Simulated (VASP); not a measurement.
# Mn3Re (Fm-3m) in VASP: further runs

Runs on Mn3Re. Level: PBEsol. Tasks: single point.

Everything below comes from runs of VASP 6.6.1. Logs are shortened: lines on timing, memory, paths and dates and some standing lists are left out, and cuts for length are marked.

## (1) The cell of the first run

It takes space group Fm-3m (No. 225, cubic). The conventional cell has a = 5.822 Å, b = 5.822 Å, c = 5.822 Å, α = 90.00°, β = 90.00°, γ = 90.00°. Within 3.3 Å of Mn (site symmetry -43m) lie 10 Mn at 2.52 to 2.91 Å and 4 Re at 2.52 Å. Within 3.3 Å of Mn (site symmetry m-3m) lie 8 Mn at 2.52 Å and 6 Re at 2.91 Å. Re (site symmetry m-3m) has 14 Mn at 2.52 to 2.91 Å within 3.3 Å.

## (2) Single point, PBEsol, collinear spin, ferrimagnetic start

Input file INCAR:

```
ALGO = Normal
EDIFF = 1E-7
ENCUT = 520
GGA = PS
ISIF = 2
ISMEAR = 0
ISPIN = 2
LASPH = True
LCHARG = True
LELF = True
LMAXMIX = 4
LORBIT = 11
LREAL = False
LVHAR = True
LWAVE = False
MAGMOM = 4 4 -4 0
NBANDS = 35
NELM = 150
PREC = Accurate
SIGMA = 0.1
```

Input file KPOINTS:

```
k-points
0
Gamma
  12 12 12
```

Input file POSCAR:

```
Mn3Re
1.0
    0.0000000000      2.9109220000      2.9109220000
    2.9109220000      0.0000000000      2.9109220000
    2.9109220000      2.9109220000      0.0000000000
Mn Re
3 1
Direct
    0.2500000000      0.2500000000      0.2500000000
    0.7500000000      0.7500000000      0.7500000000
    0.5000000000      0.5000000000      0.5000000000
    0.0000000000      0.0000000000      0.0000000000
```

Potentials or basis: VASP PAW PBE potentials, release 64 (Mn_pv, Re).

Run with:

```sh
> cat potpaw_PBE.64/Mn_pv/POTCAR potpaw_PBE.64/Re/POTCAR > POTCAR
> mpirun -np 1 vasp_std > vasp.out
```

OUTCAR:

```text
EDIFF = 1E-7
   ENCUT = 520
   GGA = PS
   ISIF = 2
   ISMEAR = 0
   ISPIN = 2
   LASPH = True
   LORBIT = 11
   LREAL = False
   NELM = 150
   PREC = Accurate

 ion  position               nearest neighbor table
   1  0.250  0.250  0.250-   4 2.52   4 2.52   4 2.52   3 2.52   4 2.52   3 2.52   3 2.52   3 2.52
                             2 2.91   2 2.91   2 2.91   2 2.91   2 2.91   2 2.91
   2  0.750  0.750  0.750-   3 2.52   3 2.52   3 2.52   3 2.52   4 2.52   4 2.52   4 2.52   4 2.52
                             1 2.91   1 2.91   1 2.91   1 2.91   1 2.91   1 2.91
   3  0.500  0.500  0.500-   1 2.52   1 2.52   1 2.52   1 2.52   2 2.52   2 2.52   2 2.52   2 2.52
                             4 2.91   4 2.91   4 2.91   4 2.91   4 2.91   4 2.91
   4  0.000  0.000  0.000-   2 2.52   2 2.52   2 2.52   1 2.52   2 2.52   1 2.52   1 2.52   1 2.52
                             3 2.91   3 2.91   3 2.91   3 2.91   3 2.91   3 2.91

  LATTYP: Found a face centered cubic cell.
 ALAT       =     5.8218440000

  Lattice vectors:

 A1 = (   0.0000000000,   2.9109220000,   2.9109220000)
 A2 = (   2.9109220000,   0.0000000000,   2.9109220000)
 A3 = (   2.9109220000,   2.9109220000,   0.0000000000)

Analysis of symmetry for initial positions (statically):
=====================================================================
 Subroutine PRICEL returns:
 Original cell was already a primitive cell.

 Routine SETGRP: Setting up the symmetry group for a
 face centered cubic supercell.

 Subroutine GETGRP returns: Found 48 space group operations
 (whereof 48 operations were pure point group operations)
 out of a pool of 48 trial point group operations.

The static configuration has the point symmetry O_h .

Analysis of symmetry for dynamics (positions and initial velocities):
=====================================================================
 Subroutine PRICEL returns:
 Original cell was already a primitive cell.

 Routine SETGRP: Setting up the symmetry group for a
 face centered cubic supercell.

 Subroutine GETGRP returns: Found 48 space group operations
 (whereof 48 operations were pure point group operations)
 out of a pool of 48 trial point group operations.

The dynamic configuration has the point symmetry O_h .

Analysis of structural, dynamic, and magnetic symmetry:
=====================================================================
 Subroutine PRICEL returns:
 Original cell was already a primitive cell.

 Routine SETGRP: Setting up the symmetry group for a
 face centered cubic supercell.

[... 131 lines left out ...]
  Thomas-Fermi vector in A             =   2.696688
   LORBIT       =     11    0 simple, 1 ext, 2 COOP (PROOUT), +10 PAW based schemes
   GGA     = PS    functional components
   LHFCALC =     F    Hartree Fock is set to
   AEXX    =    0.0000 exact exchange contribution
   IVDW    =     0    specifies the selected vdW correction
   LEPSILON=     F    determine dielectric tensor
   LRPA    =     F    only Hartree local field effects (RPA)
 spin polarized calculation
 Gauss-broadening in eV      SIGMA  =   0.10
  energy-cutoff  :      520.00
  volume of cell :       49.33
 maximum number of plane-waves:      1363
   NGX = 15   NGY = 15   NGZ = 15

 number of electron      46.0000035 magnetization       3.7786044

 Free energy of the ion-electron system (eV)
  ---------------------------------------------------
  ext. energy  EPLUGINS =         0.00000000
  ---------------------------------------------------
  free energy    TOTEN  =       -42.16878545 eV

  energy without entropy =      -42.14847319  energy(sigma->0) =      -42.15862932

 E-fermi :   9.1882     XC(G=0): -13.7578

 val. band max:        9.1861142698   @ k =   0.4167   0.4167   0.0000
 cond. band min:       9.1942306947   @ k =   0.5000   0.3333   0.0000
 fundamental gap:      0.0081164248
 Fermi energy:         9.1881625853

 spin component 1

 k-point     1 :       0.0000    0.0000    0.0000
  band No.  band energies     occupation
      1     -39.8227      1.00000
      2     -39.8227      1.00000
      3     -39.8227      1.00000
      4     -39.0541      1.00000
      5     -39.0541      1.00000
      6     -39.0541      1.00000
[... 901 lines left out ...]
     34      18.1078      0.00000
     35      20.2392      0.00000

 [... further k-points ...]

 spin component 2

 k-point     1 :       0.0000    0.0000    0.0000
  band No.  band energies     occupation
      1     -38.3874      1.00000
      2     -38.3873      1.00000
      3     -38.3873      1.00000
      4     -38.3259      1.00000
      5     -38.3259      1.00000
      6     -38.3259      1.00000
[... 901 lines left out ...]
     34      18.7334      0.00000
     35      20.6545      0.00000

 [... further k-points ...]
[... 5 lines left out ...]
  --------------------------------------------------------------------------------------
  -------------------------------------------------------------------------------------
  Total       -3.4834058     -3.4834058     -3.4834058     -0.0000000     -0.0000000     -0.0000000
  in kB     -113.1339501   -113.1339501   -113.1339501     -0.0000000     -0.0000000     -0.0000000
  external PRESSURE =    -113.1339501 kB  Pullay stress =       0.0000000 kB

 VOLUME and BASIS-vectors are now :
 -----------------------------------------------------------------------------
  energy-cutoff  :      520.00
  volume of cell :       49.33
      direct lattice vectors                 reciprocal lattice vectors
     0.000000000  2.910922000  2.910922000    -0.171766883  0.171766883  0.171766883
     2.910922000  0.000000000  2.910922000     0.171766883 -0.171766883  0.171766883
     2.910922000  2.910922000  0.000000000     0.171766883  0.171766883 -0.171766883

 POSITION                                       TOTAL-FORCE (eV/Angst)
 -----------------------------------------------------------------------------------
      1.45546      1.45546      1.45546         0.000000     -0.000000     -0.000000
      4.36638      4.36638      4.36638        -0.000000      0.000000      0.000000
      2.91092      2.91092      2.91092         0.000000     -0.000000     -0.000000
      0.00000      0.00000      0.00000         0.000000     -0.000000     -0.000000
 -----------------------------------------------------------------------------------
    total drift:                               -0.000000     -0.000000      0.000000

  FREE ENERGIE OF THE ION-ELECTRON SYSTEM (eV)
  ---------------------------------------------------
  free  energy   TOTEN  =       -42.1687854526 eV

  energy  without entropy=      -42.1484731897  energy(sigma->0) =      -42.15862932

 total charge

# of ion       s       p       d       tot
------------------------------------------
    1        0.391   6.383   5.158  11.932
    2        0.391   6.383   5.158  11.932
    3        0.367   6.356   5.064  11.786
    4        0.671   0.664   4.754   6.089
--------------------------------------------------
tot          1.819  19.786  20.134  41.739

 magnetization (x)

# of ion       s       p       d       tot
------------------------------------------
    1       -0.006  -0.004   0.603   0.593
    2       -0.006  -0.004   0.603   0.593
    3        0.014   0.016   2.580   2.610
    4       -0.008  -0.035  -0.046  -0.090
--------------------------------------------------
tot         -0.006  -0.027   3.740   3.707
```

Wall time 12 min (1 thread of Intel Xeon 8259CL, shared host); peak memory 0.34 GiB.

Results:

```
Free energy                                           : -42.1688 eV
Pressure                                              : -11.3 GPa
Net moment                                            : 3.78 μB per cell
Site moments                                          : Mn +0.59, +2.61 (each value once); Re -0.09 μB
Valence electrons inside the program's atomic spheres : Mn 11.93, 11.79 (each value once); Re 6.09
```

Caveat: the cell stands under tension; the PAW data sets were made with another functional, which shifts forces and pressure a little; spin-orbit coupling is left out, which moves the levels of the heavy elements.

## (3) Single point, PBEsol, collinear spin, ferrimagnetic start

Input file INCAR:

```
SYSTEM = Mn3Re
PREC     = Accurate       ! precision mode
ENCUT    = 520            ! plane-wave cutoff, eV
EDIFF    = 1E-6           ! SCF threshold, eV
ISMEAR   = 0              ! smearing method
SIGMA    = 0.1            ! smearing width, eV
LREAL    = .False.        ! projectors in reciprocal space
LASPH    = .True.         ! aspherical terms in the spheres
NELM     = 150            ! most SCF steps
ALGO     = Fast           ! electronic algorithm
ISIF     = 2              ! what is computed and relaxed
LWAVE    = .False.        ! write WAVECAR
LCHARG   = .False.        ! write CHGCAR
ISPIN    = 2              ! spin polarisation
MAGMOM   = 4 -4 4 0       ! initial moments
LORBIT   = 11             ! projections on sites
LMAXMIX  = 4              ! l up to which the mixer works
GGA      = PS             ! functional
NBANDS   = 35             ! bands
```

Input file KPOINTS:

```
Automatic mesh
0
Gamma
  12 12 12
  0 0 0
```

POSCAR is that of step 2.

Potentials or basis: VASP PAW PBE potentials, release 64 (Mn_pv, Re).

Run with:

```sh
> cat potpaw_PBE.64/Mn_pv/POTCAR potpaw_PBE.64/Re/POTCAR > POTCAR
> mpirun -np 1 vasp_std > vasp.out
```

OUTCAR:

```text
SYSTEM = Mn3Re
   PREC = Accurate
   ENCUT = 520
   EDIFF = 1E-6
   ISMEAR = 0
   LREAL = .False.
   LASPH = .True.
   NELM = 150
   ISIF = 2
   ISPIN = 2
   LORBIT = 11
   GGA = PS

 ion  position               nearest neighbor table
   1  0.250  0.250  0.250-   4 2.52   4 2.52   4 2.52   3 2.52   4 2.52   3 2.52   3 2.52   3 2.52
                             2 2.91   2 2.91   2 2.91   2 2.91   2 2.91   2 2.91
   2  0.750  0.750  0.750-   3 2.52   3 2.52   3 2.52   3 2.52   4 2.52   4 2.52   4 2.52   4 2.52
                             1 2.91   1 2.91   1 2.91   1 2.91   1 2.91   1 2.91
   3  0.500  0.500  0.500-   1 2.52   1 2.52   1 2.52   1 2.52   2 2.52   2 2.52   2 2.52   2 2.52
                             4 2.91   4 2.91   4 2.91   4 2.91   4 2.91   4 2.91
   4  0.000  0.000  0.000-   2 2.52   2 2.52   2 2.52   1 2.52   2 2.52   1 2.52   1 2.52   1 2.52
                             3 2.91   3 2.91   3 2.91   3 2.91   3 2.91   3 2.91

  LATTYP: Found a face centered cubic cell.
 ALAT       =     5.8218440000

  Lattice vectors:

 A1 = (   0.0000000000,   2.9109220000,   2.9109220000)
 A2 = (   2.9109220000,   0.0000000000,   2.9109220000)
 A3 = (   2.9109220000,   2.9109220000,   0.0000000000)

Analysis of symmetry for initial positions (statically):
=====================================================================
 Subroutine PRICEL returns:
 Original cell was already a primitive cell.

 Routine SETGRP: Setting up the symmetry group for a
 face centered cubic supercell.

 Subroutine GETGRP returns: Found 48 space group operations
 (whereof 48 operations were pure point group operations)
 out of a pool of 48 trial point group operations.

The static configuration has the point symmetry O_h .

Analysis of symmetry for dynamics (positions and initial velocities):
=====================================================================
 Subroutine PRICEL returns:
 Original cell was already a primitive cell.

 Routine SETGRP: Setting up the symmetry group for a
 face centered cubic supercell.

 Subroutine GETGRP returns: Found 48 space group operations
 (whereof 48 operations were pure point group operations)
 out of a pool of 48 trial point group operations.

[... 164 lines left out ...]

  energy without entropy =      -42.14847189  energy(sigma->0) =      -42.15862856

 E-fermi :   9.1882     XC(G=0): -13.7578

 val. band max:        9.1861996388   @ k =   0.4167   0.4167   0.0000
 cond. band min:       9.1942926814   @ k =   0.5000   0.3333   0.0000
 fundamental gap:      0.0080930426
 Fermi energy:         9.1881913637

 spin component 1

 k-point     1 :       0.0000    0.0000    0.0000
  band No.  band energies     occupation
      1     -39.8225      1.00000
      2     -39.8225      1.00000
      3     -39.8225      1.00000
      4     -39.0541      1.00000
      5     -39.0541      1.00000
      6     -39.0541      1.00000
[... 901 lines left out ...]
     34      18.1080      0.00000
     35      20.2833      0.00000

 [... further k-points ...]

 spin component 2

 k-point     1 :       0.0000    0.0000    0.0000
  band No.  band energies     occupation
      1     -38.3876      1.00000
      2     -38.3876      1.00000
      3     -38.3876      1.00000
      4     -38.3262      1.00000
      5     -38.3262      1.00000
      6     -38.3262      1.00000
[... 901 lines left out ...]
     34      18.7337      0.00000
     35      20.7939      0.00000

 [... further k-points ...]
[... 5 lines left out ...]
  --------------------------------------------------------------------------------------
  -------------------------------------------------------------------------------------
  Total       -3.4692139     -3.4692139     -3.4692139     -0.0000000     -0.0000000     -0.0000000
  in kB     -112.6730253   -112.6730253   -112.6730253     -0.0000000     -0.0000000     -0.0000000
  external PRESSURE =    -112.6730253 kB  Pullay stress =       0.0000000 kB

 VOLUME and BASIS-vectors are now :
 -----------------------------------------------------------------------------
  energy-cutoff  :      520.00
  volume of cell :       49.33
      direct lattice vectors                 reciprocal lattice vectors
     0.000000000  2.910922000  2.910922000    -0.171766883  0.171766883  0.171766883
     2.910922000  0.000000000  2.910922000     0.171766883 -0.171766883  0.171766883
     2.910922000  2.910922000  0.000000000     0.171766883  0.171766883 -0.171766883

 POSITION                                       TOTAL-FORCE (eV/Angst)
 -----------------------------------------------------------------------------------
      1.45546      1.45546      1.45546         0.000000      0.000000      0.000000
      4.36638      4.36638      4.36638        -0.000000     -0.000000     -0.000000
      2.91092      2.91092      2.91092         0.000000     -0.000000      0.000000
      0.00000      0.00000      0.00000         0.000000     -0.000000      0.000000
 -----------------------------------------------------------------------------------
    total drift:                                0.000000      0.000000      0.000000

  FREE ENERGIE OF THE ION-ELECTRON SYSTEM (eV)
  ---------------------------------------------------
  free  energy   TOTEN  =       -42.1687852357 eV

  energy  without entropy=      -42.1484718850  energy(sigma->0) =      -42.15862856

 total charge

# of ion       s       p       d       tot
------------------------------------------
    1        0.391   6.383   5.159  11.932
    2        0.391   6.383   5.158  11.931
    3        0.367   6.356   5.064  11.786
    4        0.671   0.664   4.754   6.089
--------------------------------------------------
tot          1.819  19.786  20.134  41.739

 magnetization (x)

# of ion       s       p       d       tot
------------------------------------------
    1       -0.006  -0.004   0.603   0.593
    2       -0.006  -0.004   0.603   0.594
    3        0.014   0.016   2.580   2.610
    4       -0.008  -0.035  -0.046  -0.090
--------------------------------------------------
tot         -0.006  -0.027   3.739   3.706
```

OSZICAR:

```text
N       E                     dE             d eps       ncg     rms          rms(c)
DAV:   1     0.491975993904E+03    0.49198E+03   -0.26057E+04 15205   0.180E+03
DAV:   2    -0.204196190435E+02   -0.51240E+03   -0.48490E+03 15192   0.646E+02
DAV:   3    -0.454087296228E+02   -0.24989E+02   -0.24011E+02 15602   0.164E+02
[... 12 lines left out ...]
RMM:  16    -0.421685942955E+02   -0.47636E-03   -0.69512E-04 16043   0.163E-01    0.224E-01
RMM:  17    -0.421687691289E+02   -0.17483E-03   -0.51527E-04 16102   0.143E-01    0.570E-02
RMM:  18    -0.421687835661E+02   -0.14437E-04   -0.80246E-05 15505   0.643E-02    0.275E-02
RMM:  19    -0.421687843710E+02   -0.80492E-06   -0.11055E-05 12045   0.387E-02    0.165E-02
RMM:  20    -0.421687852357E+02   -0.86475E-06   -0.21755E-06  8966   0.354E-02
   1 F= -.42168785E+02 E0= -.42158629E+02  d E =-.203134E-01  mag=     3.7773
```

Wall time 10 min (1 thread of Intel Xeon 8259CL, shared host); peak memory 0.34 GiB.

Results:

```yaml
Free_energy: -42.1688 eV
Pressure: -11.3 GPa
Net_moment: 3.78 μB per cell
Site_moments: Mn +0.59, +2.61 (each value once); Re -0.09 μB
Valence_electrons_inside_the_program's_atomic_spheres: Mn 11.93, 11.79 (each value once); Re 6.09
```

Caveat: the cell stands under tension; the PAW data sets were made with another functional, which shifts forces and pressure a little; spin-orbit coupling is left out, which moves the levels of the heavy elements.
